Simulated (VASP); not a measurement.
# GdTl (Pm-3m) in VASP: single point with r2SCAN

Aim: the single point of GdTl with r2SCAN.

Program: VASP 6.6.1. These are calculated values, not measurements. Logs are shortened: lines on timing, memory, paths and dates and some standing lists are left out, and cuts for length are marked.

## 1. The cell of the first run

Symmetry: Pm-3m, No. 221, cubic system. Conventional cell: a = 3.814 Å, b = 3.814 Å, c = 3.814 Å, α = 90.00°, β = 90.00°, γ = 90.00°. Gd (site symmetry m-3m) has 8 Tl at 3.30 Å and 6 Gd at 3.81 Å within 4.3 Å. Within 4.3 Å of Tl (site symmetry m-3m) lie 8 Gd at 3.30 Å and 6 Tl at 3.81 Å.

## 2. Single point, r2SCAN, collinear spin, ferromagnetic start

File POSCAR:

```
GdTl
1.0
    3.8135648500      0.0000000000      0.0000000000
    0.0000000000      3.8135648500      0.0000000000
    0.0000000000      0.0000000000      3.8135648500
Gd Tl
1 1
Direct
    0.0000000000      0.0000000000      0.0000000000
    0.5000000000      0.5000000000      0.5000000000
```

File INCAR.step1:

```
PREC     = Accurate       # precision mode
ENCUT    = 520            # plane-wave cutoff, eV
ISMEAR   = -1             # smearing method
SIGMA    = 0.1            # smearing width, eV
LREAL    = False          # projectors in reciprocal space
LASPH    = True           # aspherical terms in the spheres
NELM     = 150            # most SCF steps
ISPIN    = 2              # spin polarisation
MAGMOM   = 9.1 0          # initial moments
LMAXMIX  = 6              # l up to which the mixer works
NBANDS   = 26             # bands
GGA      = PE             # functional
ALGO     = Normal         # electronic algorithm
EDIFF    = 1E-4           # SCF threshold, eV
LWAVE    = True           # write WAVECAR
LCHARG   = False          # write CHGCAR
```

File INCAR.step2:

```
PREC     = Accurate       # precision mode
ENCUT    = 520            # plane-wave cutoff, eV
EDIFF    = 1E-6           # SCF threshold, eV
ISMEAR   = -1             # smearing method
SIGMA    = 0.1            # smearing width, eV
LREAL    = False          # projectors in reciprocal space
LASPH    = True           # aspherical terms in the spheres
NELM     = 150            # most SCF steps
ALGO     = Normal         # electronic algorithm
ISIF     = 2              # what is computed and relaxed
LWAVE    = False          # write WAVECAR
LCHARG   = False          # write CHGCAR
ISPIN    = 2              # spin polarisation
MAGMOM   = 9.1 0          # initial moments
LORBIT   = 11             # projections on sites
LMAXMIX  = 6              # l up to which the mixer works
METAGGA  = R2SCAN         # meta-GGA
LMIXTAU  = True         
NBANDS   = 26             # bands
ISTART   = 1
```

File KPOINTS:

```
regular mesh
0
Gamma
  9 9 9
```

Potentials or basis: VASP PAW PBE potentials, release 64 (Gd, Tl_d).

Run with:

```sh
$ cat potpaw_PBE.64/Gd/POTCAR potpaw_PBE.64/Tl_d/POTCAR > POTCAR
$ cp INCAR.step1 INCAR
$ mpirun -np 1 vasp_std > vasp.out
$ cp INCAR.step2 INCAR
$ mpirun -np 1 vasp_std > vasp.out
```

OUTCAR:

```text
PREC = Accurate
   ENCUT = 520
   EDIFF = 1E-6
   ISMEAR = -1
   LREAL = False
   LASPH = True
   NELM = 150
   ISIF = 2
   ISPIN = 2
   LORBIT = 11
   METAGGA = R2SCAN
   ISTART = 1

 ion  position               nearest neighbor table
   1  0.000  0.000  0.000-   2 3.30   2 3.30   2 3.30   2 3.30   2 3.30   2 3.30   2 3.30   2 3.30

   2  0.500  0.500  0.500-   1 3.30   1 3.30   1 3.30   1 3.30   1 3.30   1 3.30   1 3.30   1 3.30

  LATTYP: Found a simple cubic cell.
 ALAT       =     3.8135648500

  Lattice vectors:

 A1 = (   3.8135648500,   0.0000000000,   0.0000000000)
 A2 = (   0.0000000000,   3.8135648500,   0.0000000000)
 A3 = (   0.0000000000,   0.0000000000,   3.8135648500)

Analysis of symmetry for initial positions (statically):
=====================================================================
 Subroutine PRICEL returns:
 Original cell was already a primitive cell.

 Routine SETGRP: Setting up the symmetry group for a
 simple cubic supercell.

 Subroutine GETGRP returns: Found 48 space group operations
 (whereof 48 operations were pure point group operations)
 out of a pool of 48 trial point group operations.

The static configuration has the point symmetry O_h .

Analysis of symmetry for dynamics (positions and initial velocities):
=====================================================================
 Subroutine PRICEL returns:
 Original cell was already a primitive cell.

 Routine SETGRP: Setting up the symmetry group for a
 simple cubic supercell.

 Subroutine GETGRP returns: Found 48 space group operations
 (whereof 48 operations were pure point group operations)
 out of a pool of 48 trial point group operations.

The dynamic configuration has the point symmetry O_h .

Analysis of structural, dynamic, and magnetic symmetry:
=====================================================================
 Subroutine PRICEL returns:
 Original cell was already a primitive cell.

 Routine SETGRP: Setting up the symmetry group for a
 simple cubic supercell.

 Subroutine GETGRP returns: Found 48 space group operations
 (whereof 48 operations were pure point group operations)
 out of a pool of 48 trial point group operations.

The overall configuration has the point symmetry O_h .

[... 114 lines left out ...]
   EFERMI_NEDOS =   21; number of points for ismear=-14 and -15
   IALGO  =     38    algorithm
   IMIX   =      4    mixing-type and parameters
     AMIX     =   0.40;   BMIX     =  1.00
     AMIX_MAG =   1.60;   BMIX_MAG =  1.00
  volume/ion in A,a.u.               =      27.73       187.14
  Fermi-wavevector in a.u.,A,eV,Ry     =   1.348541  2.548374 24.743061  1.818564
  Thomas-Fermi vector in A             =   2.476202
   LORBIT       =     11    0 simple, 1 ext, 2 COOP (PROOUT), +10 PAW based schemes
   METAGGA = R2SCAN    functional components
   LHFCALC =     F    Hartree Fock is set to
   AEXX    =    0.0000 exact exchange contribution
   IVDW    =     0    specifies the selected vdW correction
   LEPSILON=     F    determine dielectric tensor
   LRPA    =     F    only Hartree local field effects (RPA)
 spin polarized calculation
  energy-cutoff  :      520.00
  volume of cell :       55.46
 maximum number of plane-waves:      1507
   NGX = 15   NGY = 15   NGZ = 15

 number of electron      30.9999993 magnetization       7.4578182

 Free energy of the ion-electron system (eV)
  ---------------------------------------------------
  ext. energy  EPLUGINS =         0.00000000
  ---------------------------------------------------
  free energy    TOTEN  =       -95.17213783 eV

  energy without entropy =      -95.13236591  energy(sigma->0) =      -95.15225187

 E-fermi :   5.6500     XC(G=0): -11.3811

 val. band max:        5.6143020777   @ k =   0.4444   0.2222   0.0000
 cond. band min:       5.6911668311   @ k =   0.4444   0.3333   0.0000
 fundamental gap:      0.0768647534
 Fermi energy:         5.6500215709

 spin component 1

 k-point     1 :       0.0000    0.0000    0.0000
  band No.  band energies     occupation
      1     -41.9434      1.00000
      2     -18.5323      1.00000
      3     -18.5323      1.00000
      4     -18.5323      1.00000
      5      -6.5155      1.00000
      6      -6.5155      1.00000
[... 685 lines left out ...]
     25      11.8061      0.00000
     26      13.0467      0.00000

 [... further k-points ...]

 spin component 2

 k-point     1 :       0.0000    0.0000    0.0000
  band No.  band energies     occupation
      1     -38.0779      1.00000
      2     -15.7957      1.00000
      3     -15.7957      1.00000
      4     -15.7957      1.00000
      5      -6.5320      1.00000
      6      -6.5320      1.00000
[... 685 lines left out ...]
     25      13.0912      0.00000
     26      13.8193      0.00000

 [... further k-points ...]

------------------------ aborting loop because EDIFF is reached ----------------------------------------

  FORCE on cell =-STRESS in cart. coord.  units (eV):
  Direction    XX          YY          ZZ          XY          YZ          ZX
  --------------------------------------------------------------------------------------
  -------------------------------------------------------------------------------------
  Total        0.0207861      0.0207861      0.0207861      0.0000000      0.0000000     -0.0000000
  in kB        0.6004670      0.6004670      0.6004670      0.0000000      0.0000000     -0.0000000
  external PRESSURE =       0.6004670 kB  Pullay stress =       0.0000000 kB

 VOLUME and BASIS-vectors are now :
 -----------------------------------------------------------------------------
  energy-cutoff  :      520.00
  volume of cell :       55.46
      direct lattice vectors                 reciprocal lattice vectors
     3.813564850  0.000000000  0.000000000     0.262221842  0.000000000  0.000000000
     0.000000000  3.813564850  0.000000000     0.000000000  0.262221842  0.000000000
     0.000000000  0.000000000  3.813564850     0.000000000  0.000000000  0.262221842

 POSITION                                       TOTAL-FORCE (eV/Angst)
 -----------------------------------------------------------------------------------
      0.00000      0.00000      0.00000         0.000000      0.000000      0.000000
      1.90678      1.90678      1.90678         0.000000      0.000000      0.000000
 -----------------------------------------------------------------------------------
    total drift:                               -0.000000      0.000000      0.000000

  FREE ENERGIE OF THE ION-ELECTRON SYSTEM (eV)
  ---------------------------------------------------
  free  energy   TOTEN  =       -95.1721378265 eV

  energy  without entropy=      -95.1323659141  energy(sigma->0) =      -95.15225187

 total charge

# of ion       s       p       d       f       tot
--------------------------------------------------
    1        2.041   5.624   0.551   6.966  15.181
    2        1.072   0.702   9.582   0.000  11.356
--------------------------------------------------
tot          3.114   6.326  10.133   6.966  26.538

 magnetization (x)

# of ion       s       p       d       f       tot
--------------------------------------------------
    1       -0.004  -0.130   0.224   6.863   6.953
    2       -0.014  -0.043   0.013   0.000  -0.044
--------------------------------------------------
tot         -0.017  -0.173   0.237   6.863   6.909
```

OUTCAR.step1:

```text
PREC = Accurate
   ENCUT = 520
   ISMEAR = -1
   LREAL = False
   LASPH = True
[... 1634 lines left out ...]
      0.00000      0.00000      0.00000         0.000000      0.000000      0.000000
      1.90678      1.90678      1.90678         0.000000      0.000000      0.000000
 -----------------------------------------------------------------------------------
    total drift:                               -0.000000      0.000000      0.000000

  FREE ENERGIE OF THE ION-ELECTRON SYSTEM (eV)
  ---------------------------------------------------
  free  energy   TOTEN  =       -14.7343981161 eV

  energy  without entropy=      -14.6622351358  energy(sigma->0) =      -14.69831663
```

It took 3.3 min on 1 thread of Intel Xeon 6975P-C (Granite Rapids), shared host; peak memory 0.25 GiB.

Results:

| Quantity | Value |
| --- | --- |
| Free energy | -95.1721 eV |
| Pressure | 0.1 GPa |
| Net moment | 7.46 μB per cell |
| Site moments | Gd +6.95; Tl -0.04 μB |
| Valence electrons inside the program's atomic spheres | Gd 15.18; Tl 11.36 |

Levels at points of the mesh, in eV from the Fermi level:
Spin up:
```csv
k point,band 15,band 16,band 17,band 18,band 19,band 20,band 21,band 22,band 23,band 24
"(0.00, 0.00, 0.00)",-6.03,-6.03,-5.99,-0.79,-0.79,3.28,3.28,3.28,3.49,3.49
```
Spin down:
```csv
k point,band 8,band 9,band 10,band 11,band 12,band 13,band 14,band 15,band 16,band 17
"(0.00, 0.00, 0.00)",-11.94,-11.94,-9.24,0.79,0.79,0.98,0.98,0.98,1.09,1.09
```

Caveat: the PAW data sets were made with another functional, which shifts forces and pressure a little; spin-orbit coupling is left out, which moves the levels of the heavy elements; semilocal functionals describe open f shells poorly, which spoils levels, moments and volumes. The state reached can hang on the start; a lower one may exist.
